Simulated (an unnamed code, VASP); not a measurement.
# SnAu (Yuanjiangite) in two plane-wave programs

One calculation is typed for both programs; each brings its own data sets and cutoff. How far apart do they land?

Main program and level: unnamed code; plane waves, with VASP 6.6.1 beside it; relaxation of cell and atoms at LDA.

The database entry behind the starting cell differs from later determinations by our own check (0.1 to 0.3 % short, probably kX units), so it need not match the best structure at ambient conditions.

### Step 1. The structure

The structure is hexagonal, space group P6_3/mmc (No. 194). Conventional cell: a = 4.314 Å, b = 4.314 Å, c = 5.512 Å, α = 90.00°, β = 90.00°, γ = 120.00°. Nearest to Au lie 2 Au at 2.76 Å and 6 Sn at 2.85 Å. Nearest to Sn lie 6 Au at 2.85 Å. Farther neighbours are not listed.

Coordinates:

```cif
data_structure
_symmetry_space_group_name_H-M 'P6_3/mmc'
_symmetry_Int_Tables_number 194
_cell_length_a 4.3140
_cell_length_b 4.3140
_cell_length_c 5.5120
_cell_angle_alpha 90.000
_cell_angle_beta 90.000
_cell_angle_gamma 120.000
_cell_volume 88.84
loop_
_atom_site_label
_atom_site_type_symbol
_atom_site_symmetry_multiplicity
_atom_site_Wyckoff_symbol
_atom_site_fract_x
_atom_site_fract_y
_atom_site_fract_z
_atom_site_occupancy
Au1 Au 2 a 0.00000 0.00000 0.50000 1
Sn1 Sn 2 c 0.66667 0.33333 0.75000 1
```

### Step 2. The unnamed code: relaxation of cell and atoms, LDA

The unnamed code runs on its default PAW (the set named soft_2) files.

The relaxed volume is the usual yardstick between codes: its relative difference is about their pressure difference at one cell divided by the bulk modulus.

The input, input.yaml:

```yaml
crystal:
  lattice:
    - [4.314, 0.0, 0.0]
    - [-2.157, 3.7360335919, 0.0]
    - [0.0, 0.0, 5.512]
  atoms:
    - { symbol: Au, position: [0.0, 0.0, 0.5] }
    - { symbol: Au, position: [0.0, 0.0, 0.0] }
    - { symbol: Sn, position: [0.6666666667, 0.3333333333, 0.75] }
    - { symbol: Sn, position: [0.3333333333, 0.6666666667, 0.25] }
hamiltonian:
  xc: lda
  pseudopotentials: { kind: paw }
kpoints:
  mp_grid: { grid: [6, 6, 4] }
scf:
  occupations: { method: fermi_dirac, width: 0.05 }
relax:
  f_tol: 0.01
  max_steps: 60
  cell: { stress_tol: 0.05 }
output:
  forces: true
  stress: true
```

Command:

```sh
$ dft run input.yaml --threads 4 --pin off --max-ram 9216MiB --backend cpu --events-out ev --progress --plain --runs-dir out
```

Numbers of over 12 decimals in the logs are rounded to 6 here.

The program printed:

```text
Engine: dft, x86_64-unknown-linux-gnu
Pseudopotentials: kind: paw
Pseudopotential: Au, paw, valence charge 19, recommended cutoff 420 eV (normal), Au.paw
Pseudopotential: Sn, paw, valence charge 14, recommended cutoff 420 eV (normal), Sn.paw
Functional definition: SPW92
  exchange = slater_x
  correlation = pw_c
Crystal: 4 atoms, lattice volume = 88.838 Å³
Basis set: ecut = 420 eV, 1753 PW (Γ)
Bands: 40, of which v1, the nominal top of the filled ones, is band 33 counted from 1 (32 counted from 0)
Symmetry: 24 space group operations
Space group: P63/mmc (ITA 194), of the structure as read, at distance tolerance 4.5e-5 Å
k-points: 21 of 144
Non-local potential: Au, projectors of the file, l = 0: 3, l = 1: 2, l = 2: 2, l = 3: 1
Non-local potential: Sn, projectors of the file, l = 0: 2, l = 1: 2, l = 2: 2, l = 3: 2
PAW form: soft (Blöchl's): semilocal exchange-correlation on the pseudo side does not see the compensation charge
PAW frozen core: Au, regenerated for the run's functional, and the local potential with it (the file was generated under x = pbe(κ = 0.804, μ = 0.219515), c = pbe(β = 0.066725))
PAW frozen core: Sn, regenerated for the run's functional, and the local potential with it (the file was generated under x = pbe(κ = 0.804, μ = 0.219515), c = pbe(β = 0.066725))
PAW one-centre angular grid: Au, 590 points (default); XC on 64 Gauss nodes
PAW one-centre angular grid: Sn, 590 points (default); XC on 64 Gauss nodes
Initial density: superposition of atomic densities (neutral atoms: chi_scale 0, normalization atom), corrected by the library's trained network
Initial wavefunctions: pseudopotential atomic-orbital guess
Functional: x = slater, c = lda
SCF iter   1: F=—  HF=-37489.790366 eV  |F-HF|=—  |Δ(HF+E_count)|=         —  Δρ=7.30e-3  dr2=2.30e-2  ethr=1.77e-3  ⟨swp⟩=7.0  Hψ=3449  notcnv=0  defer=3
preconditioner: auto → LDOS  [metal: Δε(μ)=0.021 eV  Ē_g=15.673 eV  σ=0.050 eV  W_gap=0.11  n_scr=22 (ndim 8)  ℏωp=27.9 eV  f_vac=0.022  D(μ)=1.60/eV (n_scr^D=8)  β→1.0]
SCF iter   2: F=—  HF=-37489.787229 eV  |F-HF|=—  |Δ(HF+E_count)|=   3.14e-3  Δρ=3.52e-3  dr2=9.14e-3  ethr=3.48e-5  ⟨swp⟩=2.0  Hψ=1644  notcnv=0  defer=36
SCF iter   3: F=—  HF=-37489.782258 eV  |F-HF|=—  |Δ(HF+E_count)|=   4.97e-3  Δρ=7.41e-4  dr2=3.48e-4  ethr=1.39e-5  ⟨swp⟩=2.0  Hψ=1440  notcnv=0  defer=36
SCF iter   4: F=—  HF=-37489.782164 eV  |F-HF|=—  |Δ(HF+E_count)|=   9.42e-5  Δρ=2.13e-4  dr2=3.34e-5  ethr=5.28e-7  ⟨swp⟩=2.0  Hψ=1453  notcnv=0  defer=36
SCF iter   5: F=—  HF=-37489.782153 eV  |F-HF|=—  |Δ(HF+E_count)|=   1.11e-5  Δρ=3.72e-5  dr2=8.34e-7  ethr=5.07e-8  ⟨swp⟩=2.0  Hψ=1307  notcnv=0  defer=36
SCF iter   6: F=-37489.782153 eV  HF=-37489.782153 eV  |F-HF|=6.22e-9  |Δ(HF+E_count)|=   8.67e-8  Δρ=6.31e-6  dr2=2.67e-8  ethr=1.52e-10  ⟨swp⟩=5.0  Hψ=2926  notcnv=0
SCF 1 converged in 6 iterations: F = -37489.782153 eV  dr2 = 2.67e-8
  greatest PAW one-centre occupation: 1.003 electrons in one spin orbital (limit 2), on the Au atom at site 1 (counted from 0), in its partial waves of l = 0
relax step   1: F+E_penalty+E_count = -37489.78215282 eV  Δ(F+E_penalty+E_count) = +0.000e0 eV  max|allowed force component| = 8.905e-17 eV/Å  Δτ_max = 0.0000 Å  P = -1.057 GPa  Ω = 88.838 Å³  (6 SCF iters, dr2 threshold 1.00e-7 eV, accepted)
[...]
relax step   2: F+E_penalty+E_count = -37489.78308588 eV  Δ(F+E_penalty+E_count) = -9.331e-4 eV  max|allowed force component| = 3.759e-17 eV/Å  Δτ_max = 0.0000 Å  P = +1.489 GPa  Ω = 86.488 Å³  energy of the carried Pulay correction = +6.788e-4 eV  (5 SCF iters, dr2 threshold 4.00e-7 eV, accepted)
[...]
relax step   3: F+E_penalty+E_count = -37489.78858379 eV  Δ(F+E_penalty+E_count) = -5.498e-3 eV  max|allowed force component| = 2.486e-17 eV/Å  Δτ_max = 0.0000 Å  P = +0.010 GPa  Ω = 87.729 Å³  energy of the carried Pulay correction = +3.159e-4 eV  (5 SCF iters, dr2 threshold 4.00e-7 eV, accepted)
[...]
relax step   4: F+E_penalty+E_count = -37489.78880587 eV  Δ(F+E_penalty+E_count) = -2.221e-4 eV  max|allowed force component| = 3.816e-17 eV/Å  Δτ_max = 0.0000 Å  P = +0.006 GPa  Ω = 87.708 Å³  energy of the carried Pulay correction = +3.209e-4 eV  (4 SCF iters, dr2 threshold 7.63e-8 eV, accepted)
[...]
relax step   5: F+E_penalty+E_count = -37489.78849668 eV  Δ(F+E_penalty+E_count) = +3.092e-4 eV  max|allowed force component| = 1.677e-17 eV/Å  Δτ_max = 0.0000 Å  P = +0.008 GPa  Ω = 87.708 Å³  stress off target by 4.69e-2 GPa  SCF on the basis re-selected at this cell (its energy is not comparable with the rows above)  (6 SCF iters)
basis re-selected at this cell: Δ(F+E_penalty+E_count) = +3.092e-4 eV, ΔP = +0.002 GPa vs the last step (what re-selecting the basis moved, of the pressure what is left beyond the Pulay correction that the steps carried, after the strain that the cell walked since its last selection, with what the two solves' SCF thresholds leave and, on support functions, any second-order correction that the steps lacked; it is no m [...]
SCF converged after 6 iterations
Free energy (F): -37489.788497 eV
Harris-Foulkes:  -37489.788497 eV  (|F-HF|=0.00e0)
Internal energy: -37489.778340 eV  (E = F + TS)
E sigma→0 (E₀):  -37489.783418 eV
Entropy (-TS):   -0.010157 eV (-2.539 meV/atom)
Fermi energy:    14.621134 eV
--- Per-component energies (eV) ---
  E_band       = -738.713196
  E_kinetic    = 1588.932523
  E_local      = -6199.805489  (includes V_loc(G=0)·N_el)
  E_nonlocal   = 103.344120
  E_hartree    = 2982.345081
  E_xc         = -1213.809476
  E_vxc        = -750.465352  (∫ρ·V_xc dr)
  E_paw        = -26836.809958  (= ΣΔE_a)
  E_vpaw       = -1445.411557  (= ΣTr[D̂ρ^β])
  E_aug_tail   = 0.002495  (compensation charges beyond the density's cutoff)
  E_ewald      = -7915.872868
  E_core_change = 1.895232  (= ΣΔE_core)
  E_smearing   = -0.010157  (= −TS)
  E_closure    = -0.000000  (closes the sum)
  Σ components = -37489.788497   (vs F -37489.788497, Δ=0.00e0)
--- Forces (eV/Å), atoms counted from 1 ---
  atom   1  Au    -0.00000000     0.00000000     0.00000000
  atom   2  Au     0.00000000     0.00000000    -0.00000000
  atom   3  Sn     0.00000000    -0.00000000     0.00000000
  atom   4  Sn     0.00000000     0.00000000    -0.00000000
  max |Σ_I F_I| component: 2.78e-17 eV/Å
--- Stress (GPa, compression-positive) ---
       -0.011198      -0.000000       0.000000
        0.000000      -0.011198      -0.000000
        0.000000      -0.000000       0.046865
  P = ⅓ Tr σ = 0.0082 GPa (0.082 kbar)
--- Relaxed structure (4 steps of the walk, 4 accepted, 1 SCFs on fresh bases) ---
  F+E_penalty+E_count = -37489.78849668 eV   max|allowed force component| = 1.677e-17 eV/Å   (the final SCF, on the basis selected at the relaxed cell)
  cell:  # Å, volume = 87.7081 Å³
    - [4.271397, 0, 0]
    - [-2.135698, 3.699138, -1.9391622463311318e-19]
    - [0, -2.8609652560174405e-19, 5.550972]
  atoms:
    - { symbol: Au, position: [0, 0, 0.500000] }
    - { symbol: Au, position: [0, 0, 0] }
    - { symbol: Sn, position: [0.666667, 0.333333, 0.750000] }
    - { symbol: Sn, position: [0.333333, 0.666667, 0.250000] }
```

The job ended after 4 s (4 threads of Intel Xeon 6975P-C (Granite Rapids), shared host; peak memory 0.47 GiB).

### Step 3. VASP: relaxation of cell and atoms, LDA

The same cell, functional (in two slightly different forms), mesh and smearing now go to VASP, with its own data sets and cutoff.

Lines of VASP's logs that name or quote its potential files are left out.

The input, INCAR:

```
SYSTEM = SnAu
PREC = Accurate
ENCUT = 520
EDIFF = 1E-06
NELM = 100
ISMEAR = -1
SIGMA = 0.05
LREAL = .FALSE.
ALGO = Normal
GGA = CA
NBANDS = 31
LORBIT = 11
LWAVE = .FALSE.
LCHARG = .FALSE.
KPAR = 2
IBRION = 2
NSW = 60
ISIF = 3
EDIFFG = -0.01
```

The input, POSCAR:

```
SnAu
1.0
    4.3140000000      0.0000000000      0.0000000000
   -2.1570000000      3.7360335919      0.0000000000
    0.0000000000      0.0000000000      5.5120000000
Au Sn
2 2
Direct
    0.0000000000      0.0000000000      0.5000000000
    0.0000000000      0.0000000000      0.0000000000
    0.6666666667      0.3333333333      0.7500000000
    0.3333333333      0.6666666667      0.2500000000
```

The input, KPOINTS:

```
Automatic mesh
0
Gamma
6 6 4
0 0 0
```

Potentials, in the order of the species: Au and Sn_d (PBE family, release 64).

Command:

```sh
$ mpirun -np 2 vasp_std
```

The program printed:

```text
[banner, memory and clock lines left out]
running    2 mpi-ranks, on    1 nodes
 distrk:  each k-point on    1 cores,    2 groups
 distr:  one band on    1 cores,    1 groups

 POSCAR found type information on POSCAR AuSn
 POSCAR found :  2 types and       4 ions
|                                                                             |
|               ----> ADVICE to this user running VASP <----                  |
|                                                                             |
|     You enforced a specific xc type in the INCAR file but a different       |
|     [... a line on the potential file left out ...]
|     I HOPE YOU KNOW WHAT YOU ARE DOING!                                     |
|                                                                             |

 LDA part: xc-table for (Slater(with rela. corr.)+CA(PZ))
 , standard interpolation
 POSCAR, INCAR and KPOINTS ok, starting setup
 FFT: planning ... GRIDC
 FFT: planning ... GRID_SOFT
 FFT: planning ... GRID
 WAVECAR not read
 entering main loop
       N       E                     dE             d eps       ncg     rms          rms(c)
DAV:   1     0.503592276491E+03    0.50359E+03   -0.24706E+04  1396   0.232E+03
DAV:   2     0.406124947714E+02   -0.46298E+03   -0.44523E+03  1324   0.605E+02
DAV:   3    -0.183331721523E+02   -0.58946E+02   -0.56820E+02  1492   0.173E+02
DAV:   4    -0.204710603717E+02   -0.21379E+01   -0.21321E+01  1507   0.357E+01
DAV:   5    -0.205376468502E+02   -0.66586E-01   -0.66583E-01  1763   0.654E+00    0.120E+01
DAV:   6    -0.189263995650E+02    0.16112E+01   -0.71901E+00  1393   0.176E+01    0.749E+00
DAV:   7    -0.188496127850E+02    0.76787E-01   -0.35138E-01  1422   0.515E+00    0.397E+00
DAV:   8    -0.188190978164E+02    0.30515E-01   -0.78437E-02  1613   0.266E+00    0.425E-01
DAV:   9    -0.188164244867E+02    0.26733E-02   -0.10678E-02  1584   0.108E+00    0.185E-01
DAV:  10    -0.188162090499E+02    0.21544E-03   -0.19856E-03  1606   0.462E-01    0.515E-02
DAV:  11    -0.188162093971E+02   -0.34721E-06   -0.51581E-05  1515   0.596E-02    0.207E-02
DAV:  12    -0.188162087770E+02    0.62008E-06   -0.66661E-06  1527   0.283E-02
   1 F= -.18816209E+02 E0= -.18810071E+02  d E =-.188162E+02
[...]
2 F= -.18818150E+02 E0= -.18812677E+02  d E =-.194076E-02
[...]
3 F= -.18819053E+02 E0= -.18813346E+02  d E =-.284414E-02
[...]
4 F= -.18820564E+02 E0= -.18815054E+02  d E =-.151143E-02
[...]
5 F= -.18820859E+02 E0= -.18816920E+02  d E =-.180644E-02
 curvature:   0.31 expect dE= 0.150E-03 dE for cont linesearch  0.126E-03
 ZBRENT: interpolating
 opt :   2.2481  next Energy=   -18.821427 (dE=-0.237E-02)
 bond charge predicted
       N       E                     dE             d eps       ncg     rms          rms(c)
DAV:   1    -0.188323954387E+02   -0.11536E-01   -0.49726E-01  1430   0.469E+00    0.577E-01
DAV:   2    -0.188251603348E+02    0.72351E-02   -0.11130E-02  1511   0.105E+00    0.333E-01
DAV:   3    -0.188213577979E+02    0.38025E-02   -0.46670E-03  1749   0.827E-01    0.615E-02
DAV:   4    -0.188213986984E+02   -0.40901E-04   -0.78392E-04  1444   0.203E-01    0.382E-02
DAV:   5    -0.188213945064E+02    0.41920E-05   -0.32513E-05  1784   0.502E-02    0.676E-03
DAV:   6    -0.188213941765E+02    0.32993E-06   -0.23388E-06  1076   0.146E-02
   6 F= -.18821394E+02 E0= -.18816594E+02  d E =-.234126E-02
 curvature:  -1.40 expect dE=-0.113E-04 dE for cont linesearch -0.303E-06
 trial: gam= 0.01601 g(F)=  0.204E-46 g(S)=  0.803E-05 ort = 0.233E-04 (trialstep = 0.119E+01)
 search vector abs. value=  0.942E-05
 reached required accuracy - stopping structural energy minimisation
```

OUTCAR, selected parts (step 3):

```text
ion  position               nearest neighbor table
   1  0.000  0.000  0.500-   2 2.76   2 2.76   4 2.85   3 2.85   4 2.85   3 2.85   3 2.85   4 2.85

  LATTYP: Found a hexagonal cell.
 ALAT       =     4.3140000000
 C/A-ratio  =     1.2777005100

 Subroutine GETGRP returns: Found 24 space group operations
 (whereof 12 operations were pure point group operations)

The static configuration has the point symmetry D_3d.
 The point group associated with its full space group is D_6h.

 Found     21 irreducible k-points:

   k-points           NKPTS =     21   k-points in BZ     NKDIM =     21   number of bands    NBANDS=     31

   dimension x,y,z NGX =    32 NGY =   32 NGZ =   42
   dimension x,y,z NGXF=    64 NGYF=   64 NGZF=   84

   ENCUT  =  520.0 eV  38.22 Ry    6.18 a.u.   8.02  8.02 10.25*2*pi/ulx,y,z

   NELECT =      50.0000    total number of electrons

 k-points in reciprocal lattice and weights: Automatic mesh
   0.00000000  0.00000000  0.00000000       0.007
   0.16666667  0.00000000  0.00000000       0.042
   0.33333333  0.00000000  0.00000000       0.042
   0.50000000  0.00000000  0.00000000       0.021
   0.16666667  0.16666667  0.00000000       0.042
   0.33333333  0.16666667  0.00000000       0.083
   0.33333333  0.33333333  0.00000000       0.014
   0.00000000  0.00000000  0.25000000       0.014
   0.16666667  0.00000000  0.25000000       0.083
[...]
0.33333333  0.16666667  0.50000000       0.083
   0.33333333  0.33333333  0.50000000       0.014

 average (electrostatic) potential at core
       1 -65.7149       2 -65.7149       3 -98.1505       4 -98.1505

 E-fermi :   8.5773

 k-point     1 :       0.0000    0.0000    0.0000
  band No.  band energies     occupation
    ...
     19       3.7151      2.00000
     20       3.7151      2.00000
     21       4.6507      2.00000
     22       4.6507      2.00000
     23       7.5352      2.00000
     24       9.5055      0.00000
     25       9.5055      0.00000
     26      11.5814      0.00000
     27      11.8179      0.00000
     28      12.0613      0.00000
    ...

 k-point     2 :       0.1667    0.0000    0.0000
  band No.  band energies     occupation
    ...
     21       4.6278      2.00000
     22       4.6532      2.00000
     23       7.1801      2.00000
     24       7.4627      2.00000
     25       8.6084      0.69813
     26      10.2369      0.00000
     27      12.2861      0.00000
     28      12.5647      0.00000
     29      13.1391      0.00000
     30      13.3833      0.00000
    ...

 k-point     3 :       0.3333    0.0000    0.0000
  band No.  band energies     occupation
    ...
     21       4.5881      2.00000
     22       4.6597      2.00000
     23       5.3025      2.00000
     24       7.1494      2.00000
     25       7.2914      2.00000
     26       8.7210      0.10683
     27      10.1669      0.00000
     28      12.4920      0.00000
     29      13.1881      0.00000
     30      13.6074      0.00000
    ...

  Total       -0.0167230     -0.0167230     -0.0103279     -0.0000000      0.0000000      0.0000000
  in kB       -0.3044623     -0.3044623     -0.1880322     -0.0000000      0.0000000      0.0000000
  external PRESSURE =      -0.2656523 kB  Pullay stress =       0.0000000 kB

  energy-cutoff  :      520.00
  volume of cell :       88.00
      direct lattice vectors                 reciprocal lattice vectors
     4.273418297  0.000000000  0.000000000     0.234004708  0.135102681 -0.000000000
    -2.136709148  3.700888806  0.000000000    -0.000000000  0.270205362  0.000000000
     0.000000000 -0.000000000  5.564284130     0.000000000  0.000000000  0.179717638

 POSITION                                       TOTAL-FORCE (eV/Angst)
 -----------------------------------------------------------------------------------
      0.00000     -0.00000      2.78214         0.000000      0.000000      0.000000
      0.00000      0.00000      0.00000         0.000000      0.000000      0.000000
      2.13671      1.23363      4.17321        -0.000000      0.000000      0.000000
     -0.00000      2.46726      1.39107         0.000000     -0.000000     -0.000000
 -----------------------------------------------------------------------------------
    total drift:                                0.000000     -0.000000      0.000000

  FREE ENERGIE OF THE ION-ELECTRON SYSTEM (eV)
  ---------------------------------------------------
  free  energy   TOTEN  =       -18.8213941765 eV

  energy  without entropy=      -18.8117940856  energy(sigma->0) =      -18.81659413

 reached required accuracy - stopping structural energy minimisation

 total charge
# of ion       s       p       d       tot
------------------------------------------
    1        0.653   0.429   8.686   9.768
    2        0.653   0.429   8.686   9.768
    3        1.201   1.027  10.020  12.248
    4        1.201   1.027  10.020  12.248
--------------------------------------------------
tot          3.707   2.911  37.413  44.031

[... 3 further parts left out ...]
```

CONTCAR:

```
SnAu
   1.00000000000000
     4.2734182968684689    0.0000000000000000    0.0000000000000000
    -2.1367091484342344    3.7008888060599889    0.0000000000000000
     0.0000000000000000   -0.0000000000000000    5.5642841297341077
  Au              Sn
     2     2
Direct
     0.0000000000000000    0.0000000000000000    0.5000000000000000
     0.0000000000000000    0.0000000000000000    0.0000000000000000
     0.6666666667000030    0.3333333332999970    0.7500000000000000
     0.3333333332999970    0.6666666667000030    0.2500000000000000
```

The PAW data sets were made with PBE, though LDA sets exist; this is a small mismatch.

### Step 4. Differences

Known differences besides the PAW data sets themselves: the two LDA forms differ slightly; both relaxations stop at a tolerance, which leaves soft axes loose, and VASP keeps its plane-wave basis; the data sets hold 66 valence electrons in the unnamed code (default PAW (the set named soft_2) files) and 50 in VASP; the cutoff is 420 eV in the unnamed code and 520 eV in VASP; the unnamed code makes its cores anew for this functional, VASP keeps those of its PBE data sets; the unnamed code adds a Pulay correction to the stress that steers its cell, VASP none. Total energies have different zeros and are not compared.

Compared:

| quantity | unnamed code | VASP | difference |
| --- | --- | --- | --- |
| volume (Å³) | 87.71 | 88.00 | -0.33 % |
| edge a after relaxation, in the typed setting (Å) | 4.271 | 4.273 | -0.05 % |
| edge c after relaxation, in the typed setting (Å) | 5.551 | 5.564 | -0.24 % |

The walks stopped with 0.01 GPa left in the unnamed code and -0.03 GPa in VASP; each walk ends within a tolerance, so the volume difference is uncertain by about these residues over the bulk modulus, most in soft cells.

### Step 5. Results

```
difference in volume (relaxation of cell and atoms, LDA) : -0.33 %
```

**Reading.** The difference in volume is -0.33 % (relaxation of cell and atoms, LDA), within the 1.2 % picked in this series as the mark of a large difference, as far as the stopping tolerances let one tell. Differences of this kind measure data sets and numerical settings, not the functional's error against experiment.

[Lines on the potential files, build, host, timing and source positions are cut from VASP's logs without a mark.]

[Logs are printed without paths, hosts, clocks, repeated set-up lines and the standing remarks that a program may print on its own settings, such as how far it seeks lower states.]

[Hosts, paths, dates, database ids (printed as entryN), source tags and the programs' standing remarks are cut or masked in the printed files.]
